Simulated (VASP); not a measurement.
Crystal: NbAu2.

```xyz
3
Lattice="4.6100 0.0000 0.0000 -2.3050 3.9924 0.0000 0.0000 0.0000 2.7200" Properties=species:S:1:pos:R:3 pbc="T T T"
Au    2.3050    1.3308    1.3600
Au    0.0000    2.6616    1.3600
Nb    0.0000    0.0000    0.0000
```

```yaml
Program: VASP 6.6.1
Task: relaxation of cell and atoms
Functional: r2SCAN
Potentials_or_basis: VASP PAW PBE potentials, release 64 (Au, Nb_sv)
Cutoff: 600 eV
k_mesh: 7 × 7 × 10
Occupations: methfessel-paxton, width 0.1 eV
Spin: no spin polarisation
```

At the start: pressure 6.7 GPa; volume 16.69 Å³/atom.

Problem. How do energy, volume and symmetry change on relaxing?

Solution. Over 6 steps the energy falls by 11.0 meV/atom and the volume is 17.22 Å³/atom (+3.2 %); space group P6/mmm (No. 191, to 0.05 Å).

The path:
| step | energy change (eV) | largest force (eV/Å) | pressure (GPa) | volume (Å³) |
| --- | --- | --- | --- | --- |
| 1 | 0.0000 | 0.0000 | 6.67 | 50.06 |
| 2 | 0.1005 | 0.0000 | -11.07 | 55.27 |
| 3 | -0.0326 | 0.0000 | -0.18 | 51.71 |
| 4 | -0.0326 | 0.0000 | -0.05 | 51.67 |
| 5 | -0.0329 | 0.0000 | 0.01 | 51.67 |
| 6 | -0.0330 | 0.0000 | 0.00 | 51.67 |

Final structure:
```cif
data_structure
_symmetry_space_group_name_H-M 'P 1'
_symmetry_Int_Tables_number 1
_cell_length_a 4.6674
_cell_length_b 4.6674
_cell_length_c 2.7387
_cell_angle_alpha 90.000
_cell_angle_beta 90.000
_cell_angle_gamma 120.000
_cell_volume 51.67
loop_
_atom_site_label
_atom_site_type_symbol
_atom_site_fract_x
_atom_site_fract_y
_atom_site_fract_z
_atom_site_occupancy
Au1 Au 0.66667 0.33333 0.50000 1
Au2 Au 0.33333 0.66667 0.50000 1
Nb1 Nb 0.00000 0.00000 0.00000 1
```

Caveat: the PAW data sets were made with another functional, which shifts forces and pressure a little.

Timing: the r2SCAN cell relaxation behind this (3 atoms in its input) took 8.6 min of wall time on one MPI rank of Intel Xeon 6975P-C (Granite Rapids). Launch command: `mpirun -np 1 vasp_std > vasp.out`. The host was shared with other jobs.
